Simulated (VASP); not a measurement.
# Na3Sc4Se8 (a cell with a defect) in VASP: further runs

Runs on Na3Sc4Se8 (a cell with a defect). Level: PBE. Tasks: single point.

Everything below comes from runs of VASP 6.6.1. Logs are shortened: lines on timing, memory, paths and dates and some standing lists are left out, and cuts for length are marked.

## Step 1: The structure

The cell holds a defect, 15 atoms: a = 7.890 Å, b = 7.890 Å, c = 7.312 Å, α = 105.65°, β = 105.65°, γ = 60.00°.

## Step 2: Single point, PBE

The input, INCAR:

```
ALGO = Fast
EDIFF = 1E-6
ENCUT = 520
GGA = PE
ISIF = 2
ISMEAR = -1
LASPH = True
LCHARG = False
LREAL = Auto
LWAVE = False
NBANDS = 70
NELM = 100
PREC = Accurate
SIGMA = 0.1
```

The input, KPOINTS:

```
k-points
0
Gamma
  2 2 2
```

The input, POSCAR:

```
Na3Sc4Se8
1.0
    3.9447796000      6.8325586900     -0.0000016400
   -3.9447796000      6.8325586900     -0.0000016400
    0.0000000000     -2.2775179000      6.9478995500
Na Sc Se
3 4 8
Direct
   -0.0004039060     -0.0004718439      0.0002153167
    0.4997056784      0.0001837279      0.0005522273
    0.4993726944      0.5000992242      0.0002601706
    0.2464918019      0.2530247397      0.5002222318
    0.2479599210      0.7486469556      0.4976399859
    0.7511828636      0.2517450749      0.5032399533
    0.7523185033      0.7471967977      0.5002482310
    0.1207801913      0.1183585097      0.7169288152
    0.3814469127      0.3789687008      0.2840615690
    0.1188724660      0.6196679984      0.7168962613
    0.3803442978      0.8811236062      0.2814544244
    0.6184213671      0.1192705400      0.7190328780
    0.8798354808      0.3806260953      0.2834430828
    0.6175905550      0.6215403321      0.7168745023
    0.8781781696      0.8821611551      0.2839862426
```

Potentials or basis: VASP PAW PBE potentials, release 64 (Na_pv, Sc_sv, Se).

Command:

```sh
$ cat potpaw_PBE.64/Na_pv/POTCAR potpaw_PBE.64/Sc_sv/POTCAR potpaw_PBE.64/Se/POTCAR > POTCAR
$ mpirun -np 1 vasp_std > vasp.out
```

OUTCAR:

```text
EDIFF = 1E-6
   ENCUT = 520
   GGA = PE
   ISIF = 2
   ISMEAR = -1
   LASPH = True
   LREAL = Auto
   NELM = 100
   PREC = Accurate

 ion  position               nearest neighbor table
   1  1.000  1.000  0.000-
   2  0.500  0.000  0.001-
   3  0.499  0.500  0.000-
   4  0.246  0.253  0.500-  10 2.71  13 2.71   9 2.73   8 2.73  11 2.75  12 2.75
   5  0.248  0.749  0.498-   9 2.72  15 2.72  10 2.73  14 2.74   8 2.74  11 2.75
   6  0.751  0.252  0.503-   8 2.72  14 2.72  13 2.73  15 2.74   9 2.74  12 2.75
   7  0.752  0.747  0.500-  10 2.71  13 2.71  14 2.73  15 2.73  11 2.75  12 2.75
   8  0.121  0.118  0.717-   6 2.72   4 2.73   5 2.74
   9  0.381  0.379  0.284-   5 2.72   4 2.73   6 2.74
  10  0.119  0.620  0.717-   7 2.71   4 2.71   5 2.73
  11  0.380  0.881  0.281-   5 2.75   4 2.75   7 2.75
  12  0.618  0.119  0.719-   6 2.75   4 2.75   7 2.75
  13  0.880  0.381  0.283-   7 2.71   4 2.71   6 2.73
  14  0.618  0.622  0.717-   6 2.72   7 2.73   5 2.74
  15  0.878  0.882  0.284-   5 2.72   7 2.73   6 2.74

  LATTYP: Found a base centered monoclinic cell.
 ALAT       =    13.6651173800
 B/A-ratio  =     0.5773502693
 C/A-ratio  =     0.5350602880
 COS(beta)  =    -0.3114913791

  Lattice vectors:

 A1 = (   3.9447796000,   6.8325586900,  -0.0000016400)
 A2 = (  -3.9447796000,   6.8325586900,  -0.0000016400)
 A3 = (   0.0000000000,  -2.2775179000,   6.9478995500)

Analysis of symmetry for initial positions (statically):
=====================================================================
 Subroutine PRICEL returns:
 Original cell was already a primitive cell.

 Routine SETGRP: Setting up the symmetry group for a
 base centered monoclinic supercell.

 Subroutine GETGRP returns: Found  1 space group operations
 (whereof  1 operations were pure point group operations)
 out of a pool of  4 trial point group operations.

The static configuration has the point symmetry C_1 .

Analysis of symmetry for dynamics (positions and initial velocities):
=====================================================================
 Subroutine PRICEL returns:
 Original cell was already a primitive cell.

 Routine SETGRP: Setting up the symmetry group for a
 base centered monoclinic supercell.

 Subroutine GETGRP returns: Found  1 space group operations
 (whereof  1 operations were pure point group operations)
 out of a pool of  4 trial point group operations.

The dynamic configuration has the point symmetry C_1 .

 Subroutine INISYM returns: Found  1 space group operations
 (whereof  1 operations are pure point group operations),
 and found     1 'primitive' translations

----------------------------------------------------------------------------------------

                                     Primitive cell

  volume of cell :     374.5326

  direct lattice vectors                    reciprocal lattice vectors
     3.944779600  6.832558690 -0.000001640     0.126749794  0.073179033  0.023988049
    -3.944779600  6.832558690 -0.000001640    -0.126749794  0.073179033  0.023988049
     0.000000000 -2.277517900  6.947899550     0.000000000  0.000000035  0.143928402

  length of vectors
     7.889559198  7.889559198  7.311661640     0.148310848  0.148310848  0.143928402

  position of ions in fractional coordinates (direct lattice)
     0.999596094  0.999528156  0.000215317
     0.499705678  0.000183728  0.000552227
     0.499372694  0.500099224  0.000260171
     0.246491802  0.253024740  0.500222232
     0.247959921  0.748646956  0.497639986
     0.751182864  0.251745075  0.503239953
     0.752318503  0.747196798  0.500248231
     0.120780191  0.118358510  0.716928815
     0.381446913  0.378968701  0.284061569
     0.118872466  0.619667998  0.716896261
     0.380344298  0.881123606  0.281454424
     0.618421367  0.119270540  0.719032878
     0.879835481  0.380626095  0.283443083
     0.617590555  0.621540332  0.716874502
     0.878178170  0.882161155  0.283986243

  ion indices of the primitive-cell ions
   primitive index   ion index
                 1           1
                 2           2
                 3           3
                 4           4
                 5           5
                 6           6
                 7           7
                 8           8
                 9           9
                10          10
                11          11
                12          12
                13          13
                14          14
                15          15

----------------------------------------------------------------------------------------

 KPOINTS: k-points

Automatic generation of k-mesh.
 Grid dimensions read from file:
 generate k-points for:    2    2    2

 Generating k-lattice:

  Cartesian coordinates                     Fractional coordinates (reciprocal lattice)
     0.063374897  0.036589517  0.011994025     0.500000000 -0.000000000  0.000000000
    -0.063374897  0.036589517  0.011994025    -0.000000000  0.500000000  0.000000000
     0.000000000  0.000000017  0.071964201    -0.000000000 -0.000000000  0.500000000

  Length of vectors
     0.074155424  0.074155424  0.071964201

  Shift w.r.t. Gamma in fractional coordinates (k-lattice)
     0.000000000  0.000000000  0.000000000

 Subroutine IBZKPT returns following result:
 ===========================================

 Found      8 irreducible k-points:

 Following reciprocal coordinates:
            Coordinates               Weight
  0.000000  0.000000  0.000000      1.000000
  0.500000  0.000000 -0.000000      1.000000
  0.000000  0.500000 -0.000000      1.000000
  0.500000  0.500000 -0.000000      1.000000
 -0.000000 -0.000000  0.500000      1.000000
  0.500000 -0.000000  0.500000      1.000000
 -0.000000  0.500000  0.500000      1.000000
  0.500000  0.500000  0.500000      1.000000
   k-points           NKPTS =      8   k-points in BZ     NKDIM =      8   number of bands    NBANDS=     70
   number of dos      NEDOS =    301   number of ions     NIONS =     15
   total plane-waves  NPLWV = 194400
   dimension x,y,z NGX =    60 NGY =   60 NGZ =   54
   dimension x,y,z NGXF=   120 NGYF=  120 NGZF=  108
   ions per type =               3   4   8
   NGX,Y,Z   is equivalent  to a cutoff of  12.64, 12.64, 12.28 a.u.
   NGXF,Y,Z  is equivalent  to a cutoff of  25.29, 25.29, 24.56 a.u.
 SYSTEM =  unknown system
   PREC   = accura    normal or accurate (medium, high low for compatibility)
   ISTART =      0    job   : 0-new  1-cont  2-samecut
   ICHARG =      2    charge: 1-file 2-atom 10-const
   ISPIN  =      1    spin polarized calculation?
   LNONCOLLINEAR =      F non collinear calculations
   LSORBIT =      F    spin-orbit coupling
   LASPH  =      T    aspherical Exc in radial PAW
   ENCUT  =  520.0 eV  38.22 Ry    6.18 a.u.  14.67 14.67 13.59*2*pi/ulx,y,z
   NELM   =    100;   NELMIN=  2; NELMDL= -5     # of ELM steps
   EDIFF  = 0.1E-05   stopping-criterion for ELM
   LREAL  =      T    real-space projection
   EDIFFG = 0.1E-04   stopping-criterion for IOM
   NSW    =      0    number of steps for IOM
   IBRION =     -1    ionic relax: 0-MD 1-quasi-New 2-CG
   NFREE  =      0    steps in history (QN), initial steepest desc. (CG)
   ISIF   =      2    stress and relaxation
   ISYM   =      2    0-nonsym 1-usesym 2-fastsym
   POTIM  = 0.5000    time-step for ionic-motion
   TEBEG  =    0.0;   TEEND  =   0.0 temperature during run
   PSTRESS=    0.0 pullay stress
   NELECT =     113.0000    total number of electrons
   NUPDOWN=      -1.0000    fix difference up-down
   EMIN   =  10.00;   EMAX   =-10.00  energy-range for DOS
   EFERMI =   0.00;   METHOD = LEGACY
   ISMEAR =    -1;   SIGMA  =   0.10  broadening in eV -4-tet -1-fermi 0-gaus
   EFERMI_NEDOS =   21; number of points for ismear=-14 and -15
   IALGO  =     68    algorithm
   IMIX   =      4    mixing-type and parameters
     AMIX     =   0.40;   BMIX     =  1.00
     AMIX_MAG =   1.60;   BMIX_MAG =  1.00
  volume/ion in A,a.u.               =      24.97       168.50
  Fermi-wavevector in a.u.,A,eV,Ry     =   1.098005  2.074929 16.403397  1.205616
  Thomas-Fermi vector in A             =   2.234375
   LORBIT       =      0    0 simple, 1 ext, 2 COOP (PROOUT), +10 PAW based schemes
   GGA     = PE    functional components
   LHFCALC =     F    Hartree Fock is set to
   AEXX    =    0.0000 exact exchange contribution
   IVDW    =     0    specifies the selected vdW correction
   LEPSILON=     F    determine dielectric tensor
   LRPA    =     F    only Hartree local field effects (RPA)
 non-spin polarized calculation
 RMM-DIIS sequential band-by-band and
  energy-cutoff  :      520.00
  volume of cell :      374.53
 maximum number of plane-waves:     10104
 NGX is ok and might be reduce to    60
   NGX = 29   NGY = 29   NGZ = 27

 number of electron     113.0000011 magnetization

 Free energy of the ion-electron system (eV)
  ---------------------------------------------------
  ext. energy  EPLUGINS =         0.00000000
  ---------------------------------------------------
  free energy    TOTEN  =       -79.73626788 eV

  energy without entropy =      -79.64359568  energy(sigma->0) =      -79.68993178

 E-fermi :   1.9349     XC(G=0):  -8.8779

 val. band max:        1.8199824333   @ k =   0.0000   0.0000   0.0000
 cond. band min:       2.0798606201   @ k =  -0.0000  -0.0000   0.5000
 fundamental gap:      0.2598781868
 Fermi energy:         1.9348720796

 k-point     1 :       0.0000    0.0000    0.0000
  band No.  band energies     occupation
      1     -47.4440      2.00000
      2     -47.4421      2.00000
      3     -47.3367      2.00000
      4     -47.3347      2.00000
      5     -26.0740      2.00000
      6     -26.0677      2.00000
[... 60 lines left out ...]
     67       5.0230      0.00000
     68       5.6683      0.00000

 k-point     2 :       0.5000    0.0000   -0.0000
  band No.  band energies     occupation
      1     -47.4432      2.00000
      2     -47.4429      2.00000
      3     -47.3362      2.00000
      4     -47.3353      2.00000
      5     -26.0631      2.00000
      6     -26.0620      2.00000
[... 60 lines left out ...]
     67       4.8926      0.00000
     68       4.9565      0.00000

 k-point     3 :       0.0000    0.5000   -0.0000
  band No.  band energies     occupation
      1     -47.4432      2.00000
      2     -47.4429      2.00000
      3     -47.3362      2.00000
      4     -47.3353      2.00000
      5     -26.0631      2.00000
      6     -26.0620      2.00000
[... 60 lines left out ...]
     67       4.8904      0.00000
     68       4.9634      0.00000

 k-point     4 :       0.5000    0.5000   -0.0000
  band No.  band energies     occupation
      1     -47.4439      2.00000
      2     -47.4421      2.00000
      3     -47.3367      2.00000
      4     -47.3347      2.00000
      5     -26.0712      2.00000
      6     -26.0661      2.00000
[... 60 lines left out ...]
     67       4.8246      0.00000
     68       4.9008      0.00000

 k-point     5 :      -0.0000   -0.0000    0.5000
  band No.  band energies     occupation
      1     -47.4440      2.00000
      2     -47.4421      2.00000
      3     -47.3367      2.00000
      4     -47.3347      2.00000
      5     -26.0740      2.00000
      6     -26.0677      2.00000
[... 60 lines left out ...]
     67       5.0266      0.00000
     68       6.4394      0.00000

 k-point     6 :       0.5000   -0.0000    0.5000
  band No.  band energies     occupation
      1     -47.4432      2.00000
      2     -47.4428      2.00000
      3     -47.3362      2.00000
      4     -47.3353      2.00000
      5     -26.0631      2.00000
      6     -26.0620      2.00000
[... 60 lines left out ...]
     67       4.8865      0.00000
     68       4.9670      0.00000

 k-point     7 :      -0.0000    0.5000    0.5000
  band No.  band energies     occupation
      1     -47.4432      2.00000
      2     -47.4428      2.00000
      3     -47.3362      2.00000
      4     -47.3353      2.00000
      5     -26.0631      2.00000
      6     -26.0620      2.00000
[... 60 lines left out ...]
     67       4.8835      0.00000
     68       4.9714      0.00000

 k-point     8 :       0.5000    0.5000    0.5000
  band No.  band energies     occupation
      1     -47.4439      2.00000
      2     -47.4421      2.00000
      3     -47.3367      2.00000
      4     -47.3347      2.00000
      5     -26.0712      2.00000
      6     -26.0661      2.00000
[... 60 lines left out ...]
     67       5.0150      0.00000
     68       5.0522      0.00000
 [bands above 68 left out]

------------------------ aborting loop because EDIFF is reached ----------------------------------------

  FORCE on cell =-STRESS in cart. coord.  units (eV):
  Direction    XX          YY          ZZ          XY          YZ          ZX
  --------------------------------------------------------------------------------------
  -------------------------------------------------------------------------------------
  Total       -2.4816887     -2.5854123      1.7159434     -0.0007416      0.0458236      0.0041856
  in kB      -10.6161801    -11.0598894      7.3404712     -0.0031722      0.1960246      0.0179052
  external PRESSURE =      -4.7785328 kB  Pullay stress =       0.0000000 kB

 VOLUME and BASIS-vectors are now :
 -----------------------------------------------------------------------------
  energy-cutoff  :      520.00
  volume of cell :      374.53
      direct lattice vectors                 reciprocal lattice vectors
     3.944779600  6.832558690 -0.000001640     0.126749794  0.073179033  0.023988049
    -3.944779600  6.832558690 -0.000001640    -0.126749794  0.073179033  0.023988049
     0.000000000 -2.277517900  6.947899550     0.000000000  0.000000035  0.143928402

 POSITION                                       TOTAL-FORCE (eV/Angst)
 -----------------------------------------------------------------------------------
      0.00027     13.65864      0.00149        -0.004683      0.002910      0.000552
      1.97050      3.41427      0.00384        -0.002184     -0.000687     -0.001969
     -0.00287      6.82836      0.00181        -0.000465      0.000482     -0.000045
     -0.02577      2.27371      3.47549        -0.003438      0.001523      0.000674
     -1.97510      5.67599      3.45755        -0.001889      0.003308      0.001563
      1.97017      5.70643      3.49646        -0.003876     -0.005581     -0.002080
      0.02020      9.10620      3.47567         0.000106      0.001018     -0.000005
      0.00955      0.00111      4.98115        -0.003695      0.002655      0.024783
      0.00978      4.54863      1.97363        -0.008545     -0.005421     -0.032489
     -1.97553      3.41338      4.98092         0.002413      0.000028      0.033201
     -1.97546      7.97804      1.95551        -0.000045     -0.007077     -0.024619
      1.96904      3.40271      4.99577        -0.000335      0.005290      0.030649
      1.96927      7.96663      1.96933         0.002943      0.005225     -0.028510
     -0.01558      6.83374      4.98077         0.009801      0.001609      0.027235
     -0.01571     11.38084      1.97311         0.013893     -0.005282     -0.028939
 -----------------------------------------------------------------------------------
    total drift:                                0.009187     -0.000681     -0.000020

  FREE ENERGIE OF THE ION-ELECTRON SYSTEM (eV)
  ---------------------------------------------------
  free  energy   TOTEN  =       -79.7362678812 eV

  energy  without entropy=      -79.6435956844  energy(sigma->0) =      -79.68993178
```

Wall time 19 min (1 thread of Intel Xeon Platinum 8375C at 2.90GHz (Ice Lake), shared host); peak memory 0.52 GiB.

Results:

```yaml
Free_energy: -79.7363 eV
Pressure: -0.5 GPa
Largest_force: 0.034 eV/Å
Band_gap_on_the_k_mesh: none (metal or under the smearing width)
```

Forces in eV/Å, atoms in the order of the input:
```
Na  -0.005  0.003  0.001
Na  -0.002 -0.001 -0.002
Na   0.000  0.000  0.000
Sc  -0.003  0.002  0.001
Sc  -0.002  0.003  0.002
Sc  -0.004 -0.006 -0.002
Sc   0.000  0.001  0.000
Se  -0.004  0.003  0.025
Se  -0.009 -0.005 -0.032
Se   0.002  0.000  0.033
Se   0.000 -0.007 -0.025
Se   0.000  0.005  0.031
Se   0.003  0.005 -0.029
Se   0.010  0.002  0.027
Se   0.014 -0.005 -0.029
```

Levels at points of the mesh, in eV from the Fermi level:
```
           k point  band 54  band 55  band 56  band 57  band 58  band 59  band 60  band 61
(0.00, 0.00, 0.00)    -0.89    -0.11     0.22     0.22     1.59     1.81     1.83     2.16
(0.50, 0.00, 0.00)    -0.52    -0.51    -0.32    -0.31     2.02     2.02     2.42     2.43
(0.00, 0.50, 0.00)    -0.52    -0.51    -0.32    -0.31     2.02     2.02     2.42     2.43
(0.50, 0.50, 0.00)    -0.59    -0.44    -0.43    -0.27     1.96     2.09     2.46     2.51
(0.00, 0.00, 0.50)    -0.98    -0.91     0.15     0.15     1.59     1.61     1.81     2.17
(0.50, 0.00, 0.50)    -0.64    -0.57    -0.57    -0.55     1.92     1.93     2.42     2.43
(0.00, 0.50, 0.50)    -0.64    -0.57    -0.57    -0.55     1.92     1.93     2.42     2.43
(0.50, 0.50, 0.50)    -0.64    -0.60    -0.49    -0.42     1.81     1.98     2.36     2.39
```

Caveat: the k mesh is coarse (spacing up to 0.47 Å⁻¹), so the values aren't converged.

[end of part 1 of 2]
